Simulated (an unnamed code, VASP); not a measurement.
# CdI2 in two plane-wave programs

Aim: how closely do two programs agree when they are given the same cell, functional and k mesh? The cell is taken from a series of runs on this material, whose earlier steps may have relaxed, scaled, displaced or heated it; both programs get it as it stands.

Calculated with the unnamed code; plane waves, with VASP 6.6.1 beside it; PBEsol.

## Step 1: The starting structure

It takes space group P-3m1 (No. 164, trigonal). The conventional cell has a = 4.272 Å, b = 4.272 Å, c = 6.904 Å, α = 90.00°, β = 90.00°, γ = 120.00°. Nearest to I lie 3 Cd at 3.01 Å. Cd has 6 I at 3.01 Å nearest. Farther neighbours and most contacts between anions are not listed.

Structure file:

```cif
data_structure
_symmetry_space_group_name_H-M 'P-3m1'
_symmetry_Int_Tables_number 164
_cell_length_a 4.2721
_cell_length_b 4.2721
_cell_length_c 6.9044
_cell_angle_alpha 90.000
_cell_angle_beta 90.000
_cell_angle_gamma 120.000
_cell_volume 109.13
loop_
_atom_site_label
_atom_site_type_symbol
_atom_site_symmetry_multiplicity
_atom_site_Wyckoff_symbol
_atom_site_fract_x
_atom_site_fract_y
_atom_site_fract_z
_atom_site_occupancy
I1 I 2 d 0.66667 0.33333 0.75080 1
Cd1 Cd 1 a 0.00000 0.00000 0.00000 1
```

## Step 2: unnamed code: single point, PBEsol

The unnamed code runs on its default PAW (the set named soft_2) files.

With cell and atoms fixed, the geometry can't cause a difference; cores, projectors, grids and the points listed under the comparison can.

input.yaml reads:

```yaml
crystal:
  lattice:
    - [4.2721067794, 0.0, 0.0]
    - [-2.1360533897, 3.6997529987, 0.0]
    - [0.0, 0.0, 6.9044251649]
  atoms:
    - { symbol: I, position: [0.6666666667, 0.3333333333, 0.7508] }
    - { symbol: I, position: [0.3333333333, 0.6666666667, 0.2492] }
    - { symbol: Cd, position: [0.0, 0.0, 0.0] }
kpoints:
  mp_grid: { grid: [7, 7, 4] }
scf:
  occupations: { method: fixed }
hamiltonian:
  xc: pbesol
  pseudopotentials: { kind: paw }
output:
  optics:
    e_range: [0, 14]
    de: 0.05
    sigma: 0.1
    nscf_kmesh: { grid: [6, 6, 4] }
    bands: { spectra_wanted_up_to: 14 }
```

Launch:

```sh
$ dft run input.yaml --threads 4 --pin off --max-ram 8192MiB --backend cpu --events-out ev --progress --plain --runs-dir out
```

Numbers of over 12 decimals in the logs are rounded to 6 here.

The log of the run:

```text
Engine: dft, x86_64-unknown-linux-gnu
Pseudopotentials: kind: paw
Pseudopotential: I, paw, valence charge 17, recommended cutoff 420 eV (normal), I.paw
Pseudopotential: Cd, paw, valence charge 20, recommended cutoff 420 eV (normal), Cd.paw
Functional definition: PBEsol
  exchange = pbesol_x
  correlation = pbesol_c
Crystal: 3 atoms, lattice volume = 109.130 Å³
Basis set: ecut = 420 eV, 2141 PW (Γ)
Bands: 33, of which v1, the nominal top of the filled ones, is band 27 counted from 1 (26 counted from 0)
Symmetry: 12 space group operations
Space group: P-3m1 (ITA 164), of the structure as read, at distance tolerance 4.8e-5 Å
k-points: 28 of 196
Non-local potential: I, projectors of the file, l = 0: 2, l = 1: 2, l = 2: 2, l = 3: 2
Non-local potential: Cd, projectors of the file, l = 0: 3, l = 1: 2, l = 2: 2, l = 3: 1
PAW form: soft (Blöchl's): semilocal exchange-correlation on the pseudo side does not see the compensation charge
PAW frozen core: I, regenerated for the run's functional, and the local potential with it (the file was generated under x = pbe(κ = 0.804, μ = 0.219515), c = pbe(β = 0.066725))
PAW frozen core: Cd, regenerated for the run's functional, and the local potential with it (the file was generated under x = pbe(κ = 0.804, μ = 0.219515), c = pbe(β = 0.066725))
PAW one-centre angular grid: I, 590 points (default); XC on 64 Gauss nodes
PAW one-centre angular grid: Cd, 590 points (default); XC on 64 Gauss nodes
Initial density: superposition of atomic densities (neutral atoms: chi_scale 0, normalization atom), corrected by the library's trained network
Initial wavefunctions: pseudopotential atomic-orbital guess
Functional: x = pbesol(κ = 0.804, μ = 0.123457), c = pbesol(β = 0.046)
SCF iter   1: F=—  HF=-23050.317789 eV  |F-HF|=—  |Δ(HF+E_count)|=         —  Δρ=3.10e-3  dr2=1.08e-2  ethr=1.77e-3  ⟨swp⟩=5.2  Hψ=3259  notcnv=0  defer=98
preconditioner: auto → Resta (q_TF=auto, 2.426 Å⁻¹)  ε∞=3.5  [insulator: Δε(μ)=2.292 eV  Ē_g=11.418 eV  n_scr=22 (ndim 8)  ℏωp=18.1 eV  f_vac=0.139  ε∞_Penn≈3.5]
SCF iter   2: F=—  HF=-23050.314647 eV  |F-HF|=—  |Δ(HF+E_count)|=   3.14e-3  Δρ=1.27e-3  dr2=2.52e-3  ethr=2.00e-5  ⟨swp⟩=2.4  Hψ=1566  notcnv=0  defer=112
SCF iter   3: F=—  HF=-23050.314362 eV  |F-HF|=—  |Δ(HF+E_count)|=   2.85e-4  Δρ=3.59e-4  dr2=1.43e-4  ethr=4.66e-6  ⟨swp⟩=2.2  Hψ=1221  notcnv=0  defer=112
SCF iter   4: F=—  HF=-23050.314385 eV  |F-HF|=—  |Δ(HF+E_count)|=   2.37e-5  Δρ=1.51e-4  dr2=2.08e-5  ethr=2.65e-7  ⟨swp⟩=2.0  Hψ=1217  notcnv=0  defer=112
SCF iter   5: F=—  HF=-23050.314394 eV  |F-HF|=—  |Δ(HF+E_count)|=   8.95e-6  Δρ=3.22e-5  dr2=1.63e-6  ethr=3.86e-8  ⟨swp⟩=2.0  Hψ=1215  notcnv=0  defer=98
SCF iter   6: F=—  HF=-23050.314395 eV  |F-HF|=—  |Δ(HF+E_count)|=   9.45e-7  Δρ=9.49e-6  dr2=1.19e-7  ethr=3.01e-9  ⟨swp⟩=2.0  Hψ=1250  notcnv=0  defer=87
SCF iter   7: F=—  HF=-23050.314396 eV  |F-HF|=—  |Δ(HF+E_count)|=   1.50e-7  Δρ=2.01e-6  dr2=7.98e-9  ethr=2.21e-10  ⟨swp⟩=2.0  Hψ=1250  notcnv=0  defer=87
SCF iter   8: F=—  HF=-23050.314396 eV  |F-HF|=—  |Δ(HF+E_count)|=   5.23e-9  Δρ=3.97e-7  dr2=3.22e-10  ethr=1.48e-11  ⟨swp⟩=2.0  Hψ=1259  notcnv=0  defer=88
SCF iter   9: F=—  HF=-23050.314396 eV  |F-HF|=—  |Δ(HF+E_count)|=  2.26e-10  Δρ=9.88e-8  dr2=1.93e-11  ethr=1.00e-12  ⟨swp⟩=2.0  Hψ=1056  notcnv=0  defer=88
SCF iter  10: F=-23050.314396 eV  HF=-23050.314396 eV  |F-HF|=7.28e-12  |Δ(HF+E_count)|=  2.18e-11  Δρ=5.70e-8  dr2=3.36e-12  ethr=1.00e-12  ⟨swp⟩=11.3  Hψ=4307  notcnv=0
SCF 1 converged in 10 iterations: F = -23050.314396 eV  dr2 = 3.36e-12
  greatest PAW one-centre occupation: 1.000 electrons in one spin orbital (limit 2), on the Cd atom at site 2 (counted from 0), in its partial waves of l = 0
NSCF: frozen V_eff on 24 k-points
output.optics: what the bands over the 59 summed would add to eps1, eps2 and the energy-loss function is held between a lower and an upper bound (7 Lanczos steps). eps1, eps2 and their loss function (loss_summed_bands) are given on every row as the summed bands alone make them. Along an axis, on a row where the two bounds hold the loss function to about 1 % of the greater of itself and 0.5 % of |1/eps|, its cell (loss_completed) is given, with the completed eps1 and eps2 that it is formed of (a cell that is left empty reads nan in the table and null in the record). The two bounds hold it so along every axis on all 281 rows up to 14.000 eV. [rest of the remark cut]
SCF converged after 10 iterations
Free energy (F): -23050.314396 eV
Harris-Foulkes:  -23050.314396 eV  (|F-HF|=7.28e-12)
Internal energy: -23050.314396 eV  (E = F + TS)
E sigma→0 (E₀):  -23050.314396 eV
Fermi energy:    5.852770 eV
--- Per-component energies (eV) ---
  E_band       = -1274.383131
  E_kinetic    = 881.957037
  E_local      = -8442.696070  (includes V_loc(G=0)·N_el)
  E_nonlocal   = -140.374343
  E_hartree    = 4138.644645
  E_xc         = -428.306339
  E_vxc        = -475.894162  (∫ρ·V_xc dr)
  E_paw        = -13487.630867  (= ΣΔE_a)
  E_vpaw       = -1374.664949  (= ΣTr[D̂ρ^β])
  E_aug_tail   = 0.000064  (compensation charges beyond the density's cutoff)
  E_ewald      = -5573.074768
  E_core_change = 1.166244  (= ΣΔE_core)
  E_smearing   = -0.000000  (= −TS)
  E_closure    = 0.000000  (closes the sum)
  Σ components = -23050.314396   (vs F -23050.314396, Δ=0.00e0)
--- Band table (eV; the first three rows and the last of 28) ---
  k-point 0: bands = [... 23 lower, 5.5496, 5.6965, 5.6965, 5.7195, 8.1613, 10.1903, 12.1142, 12.1142, ... 2 higher]
  k-point 1: bands = [... 23 lower, 5.4752, 5.4752, 5.7820, 5.7820, 8.7722, 10.2174, 12.0102, 12.0102, ... 2 higher]
  k-point 2: bands = [... 23 lower, 5.4296, 5.4296, 5.8389, 5.8389, 9.3023, 10.2127, 11.9150, 11.9150, ... 2 higher]
  k-point 27: bands = [... 23 lower, 3.3992, 3.8485, 5.5117, 5.5975, 9.1196, 11.2493, 11.4861, 12.9194, ... 2 higher]
```

Wall time 84 s (4 threads of Intel Xeon at 2.50GHz (Skylake/Cascade Lake), shared host); peak memory 1.1 GiB.

In the SCF lines HF is the Harris–Foulkes energy and dr2 the Hartree energy of the density residual, in eV; the loop may stop once dr2 is under the threshold and the program's other checks hold. Hψ counts applications of the Hamiltonian.

## Step 3: VASP: single point, PBEsol

The same cell, functional and mesh now go to VASP, with its own data sets.

Lines of VASP's logs that name or quote its potential files are left out.

INCAR reads:

```
PREC = Accurate
ENCUT = 520
EDIFF = 1E-7
ISMEAR = 0
SIGMA = 0.01
LREAL = False
LASPH = True
NELM = 60
ALGO = Normal
ISIF = 2
LWAVE = False
LCHARG = True
GGA = PS
LELF = True
LVHAR = True
NBANDS = 20
```

POSCAR reads:

```
CdI2
1.0
    4.2721067794      0.0000000000      0.0000000000
   -2.1360533897      3.6997529987      0.0000000000
    0.0000000000      0.0000000000      6.9044251649
I Cd
2 1
Direct
    0.6666666667      0.3333333333      0.7508000000
    0.3333333333      0.6666666667      0.2492000000
    0.0000000000      0.0000000000      0.0000000000
```

KPOINTS reads:

```
Automatic mesh
0
Gamma
  7 7 4
```

PAW data sets: I and Cd (PBE family, release 64).

Launch:

```sh
$ mpirun -np 1 vasp_std > vasp.out
```

The log of the run:

```text
[banner, memory and clock lines left out]
POSCAR found type information on POSCAR I Cd
 POSCAR found :  2 types and       3 ions
|                                                                             |
|                                                                             |
|     You enforced a specific xc type in the INCAR file but a different       |
|     [... a line on the potential file left out ...]
|     I HOPE YOU KNOW WHAT YOU ARE DOING!                                     |
|                                                                             |

 LDA part: xc-table for (Slater+PW92), standard interpolation
 POSCAR, INCAR and KPOINTS ok, starting setup
 FFT: planning ... GRIDC
 FFT: planning ... GRID_SOFT
 FFT: planning ... GRID
 WAVECAR not read
 entering main loop
N       E                     dE             d eps       ncg     rms          rms(c)
DAV:   1     0.157824053722E+03    0.15782E+03   -0.11363E+04  1120   0.110E+03
DAV:   2     0.308301403135E+01   -0.15474E+03   -0.14887E+03  1328   0.245E+02
DAV:   3    -0.655826146889E+01   -0.96413E+01   -0.96071E+01  1356   0.611E+01
DAV:   4    -0.670906363058E+01   -0.15080E+00   -0.15077E+00  1512   0.734E+00
DAV:   5    -0.671037277623E+01   -0.13091E-02   -0.13091E-02  1308   0.685E-01    0.604E+00
DAV:   6    -0.639487687981E+01    0.31550E+00   -0.61210E-01  1196   0.825E+00    0.506E+00
DAV:   7    -0.636864087003E+01    0.26236E-01   -0.16724E-01  1248   0.251E+00    0.223E+00
DAV:   8    -0.636713597049E+01    0.15049E-02   -0.21484E-02  1244   0.157E+00    0.341E-01
DAV:   9    -0.636690975835E+01    0.22621E-03   -0.24825E-03  1276   0.530E-01    0.107E-01
DAV:  10    -0.636689092469E+01    0.18834E-04   -0.29328E-04  1268   0.172E-01    0.398E-02
DAV:  11    -0.636689738511E+01   -0.64604E-05   -0.29546E-05  1288   0.431E-02    0.201E-02
DAV:  12    -0.636689702239E+01    0.36272E-06   -0.20509E-06  1296   0.121E-02    0.142E-02
DAV:  13    -0.636689649762E+01    0.52477E-06   -0.31240E-06  1220   0.163E-02    0.200E-03
DAV:  14    -0.636689643361E+01    0.64008E-07   -0.28160E-07  1260   0.532E-03
   1 F= -.63668964E+01 E0= -.63668964E+01  d E =-.446926E-13
```

From OUTCAR (step 3):

```text
 ion  position               nearest neighbor table
   1  0.667  0.333  0.751-   3 3.01   3 3.01   3 3.01
   2  0.333  0.667  0.249-   3 3.01   3 3.01   3 3.01
   3  0.000  0.000  0.000-   1 3.01   2 3.01   1 3.01   2 3.01   1 3.01   2 3.01

----------------------------------------------------------------------------------------

  volume of cell :     109.1295

  direct lattice vectors                    reciprocal lattice vectors
     4.272106779  0.000000000  0.000000000     0.234076546  0.135144157  0.000000000
    -2.136053390  3.699752999  0.000000000     0.000000000  0.270288314  0.000000000
     0.000000000  0.000000000  6.904425165     0.000000000  0.000000000  0.144834650

 Following reciprocal coordinates:
            Coordinates               Weight
  0.000000  0.000000  0.000000      1.000000
  0.142857  0.000000  0.000000      6.000000
  0.285714  0.000000  0.000000      6.000000
  0.428571  0.000000  0.000000      6.000000
  0.142857  0.142857  0.000000      6.000000
  0.285714  0.142857  0.000000     12.000000
  0.428571  0.142857  0.000000      6.000000
  0.285714  0.285714  0.000000      6.000000
  0.000000  0.000000  0.250000      2.000000
  0.142857  0.000000  0.250000      6.000000
  0.000000  0.142857  0.250000      6.000000
  0.285714  0.000000  0.250000      6.000000
  0.000000  0.285714  0.250000      6.000000
  0.428571  0.000000  0.250000      6.000000
  0.000000  0.428571  0.250000      6.000000
  0.142857  0.142857  0.250000     12.000000
  0.285714  0.142857  0.250000     12.000000
 -0.142857  0.428571  0.250000     12.000000
  0.428571  0.142857  0.250000     12.000000
  0.285714  0.285714  0.250000     12.000000
  0.000000  0.000000  0.500000      1.000000
  0.142857  0.000000  0.500000      6.000000
  0.285714  0.000000  0.500000      6.000000
  0.428571  0.000000  0.500000      6.000000
 [... further k-points ...]
   k-points           NKPTS =     28   k-points in BZ     NKDIM =     28   number of bands    NBANDS=     20
[...]
17       8.1323      0.00000
     18       8.4553      0.00000
     19      10.7019      0.00000
     20      11.6955      0.00000

 k-point    15 :       0.0000    0.4286    0.2500
  band No.  band energies     occupation
      1      -9.7840      2.00000
      2      -9.6301      2.00000
      3      -5.7550      2.00000
      4      -5.6890      2.00000
      5      -5.5928      2.00000
      6      -5.5430      2.00000
      7      -5.4724      2.00000
      8      -2.1361      2.00000
      9      -1.0293      2.00000
     10       0.1553      2.00000
     11       0.3680      2.00000
     12       1.1246      2.00000
     13       1.4457      2.00000
     14       4.0382      0.00000
     15       6.7170      0.00000
     16       8.2512      0.00000
     17       8.3713      0.00000
     18       8.5339      0.00000
     19      10.1199      0.00000
     20      11.4705      0.00000

 k-point    16 :       0.1429    0.1429    0.2500
  band No.  band energies     occupation
      1     -10.0364      2.00000
      2      -9.6994      2.00000
      3      -5.7584      2.00000
      4      -5.6879      2.00000
      5      -5.6301      2.00000
      6      -5.6001      2.00000
      7      -5.5824      2.00000
      8      -1.6947      2.00000
      9      -0.1473      2.00000
     10       0.1880      2.00000
     11       0.8147      2.00000
     12       1.2115      2.00000
     13       1.5430      2.00000
     14       4.9802      0.00000
     15       7.3163      0.00000
     16       7.5957      0.00000
     17       8.4771      0.00000
     18       8.6954      0.00000
     19       9.7790      0.00000
     20      10.1886      0.00000

 k-point    17 :       0.2857    0.1429    0.2500
  band No.  band energies     occupation
      1      -9.8032      2.00000
      2      -9.6719      2.00000
      3      -5.7354      2.00000
      4      -5.6615      2.00000
      5      -5.5983      2.00000
      6      -5.5595      2.00000
      7      -5.5240      2.00000
      8      -1.8492      2.00000
      9      -0.9928      2.00000
     10       0.0544      2.00000
     11       0.1462      2.00000
     12       1.0893      2.00000
     13       1.5096      2.00000
     14       4.7856      0.00000
     15       6.9654      0.00000
     16       8.1336      0.00000
     17       8.2131      0.00000
     18       8.5444      0.00000
     19       9.9711      0.00000
     20      11.0291      0.00000

 [... further k-points ...]

------------------------ aborting loop because EDIFF is reached ----------------------------------------

  FORCE on cell =-STRESS in cart. coord.  units (eV):
  Direction    XX          YY          ZZ          XY          YZ          ZX
  --------------------------------------------------------------------------------------
  augment   -41.80658   -41.80656   -42.12938     0.00002    -0.00000     0.00000
  -------------------------------------------------------------------------------------
  Total       -0.6503564     -0.6503564     -0.5229709     -0.0000000      0.0000000      0.0000000
  in kB       -9.5481584     -9.5481584     -7.6779590     -0.0000000      0.0000000      0.0000000
  external PRESSURE =      -8.9247586 kB  Pullay stress =       0.0000000 kB

 VOLUME and BASIS-vectors are now :
 -----------------------------------------------------------------------------
  energy-cutoff  :      520.00
  volume of cell :      109.13
      direct lattice vectors                 reciprocal lattice vectors
     4.272106779  0.000000000  0.000000000     0.234076546  0.135144157  0.000000000
    -2.136053390  3.699752999  0.000000000     0.000000000  0.270288314  0.000000000
     0.000000000  0.000000000  6.904425165     0.000000000  0.000000000  0.144834650

 POSITION                                       TOTAL-FORCE (eV/Angst)
 -----------------------------------------------------------------------------------
      2.13605      1.23325      5.18384         0.000000     -0.000000      0.175565
     -0.00000      2.46650      1.72058         0.000000      0.000000     -0.175565
      0.00000      0.00000      0.00000        -0.000000      0.000000      0.000000
 -----------------------------------------------------------------------------------
    total drift:                                0.000000     -0.000000     -0.000000

  FREE ENERGIE OF THE ION-ELECTRON SYSTEM (eV)
  ---------------------------------------------------
  free  energy   TOTEN  =        -6.3668964336 eV

  energy  without entropy=       -6.3668964336  energy(sigma->0) =       -6.36689643

[... 7 further parts left out ...]
```

The run ends at a pressure of -0.89 GPa, with forces up to 0.18 eV/Å.

## Step 4: Side by side

Known differences besides the potentials themselves: fixed occupations in the unnamed code, narrow Gaussian smearing in VASP; the data sets hold 54 valence electrons in the unnamed code (on its default PAW (the set named soft_2) files) and 26 in VASP; the cutoff is 420 eV in the unnamed code and 520 eV in VASP; the unnamed code makes its cores anew for this functional, VASP keeps those of its PBE data sets. Total energies have different zeros and are not compared.

The two programs side by side:

| quantity | unnamed code | VASP | difference |
| --- | --- | --- | --- |
| gap on the k mesh (eV) | 2.308 | 2.299 | +0.010 |

A gap on the mesh is an upper bound, since the band edges may lie between its points.

## Step 5: Results

```json
{
  "difference in gap on the k mesh (single point, PBEsol)": "0.0099 eV"
}
```

In words: The difference in gap on the k mesh is 0.0099 eV (single point, PBEsol), within the 0.08 eV picked in this series as the mark of a large difference. The data sets hold unlike numbers of valence electrons (54 in the unnamed code and 26 in VASP), so part of the differences may come from the potentials. How closely two codes agree says nothing of how well the functional describes the real material.

[Lines on the potential files, build, host, timing and source positions are cut from VASP's logs without a mark.]

[Logs are printed without paths, hosts, clocks, repeated set-up lines and the standing remarks that a program may print on its own settings, such as how far it seeks lower states.]

[Hosts, paths, dates, database ids (printed as entryN), source tags and the programs' standing remarks are cut or masked in the printed files.]

[VASP runs that did not converge can be left out without a line of their own.]
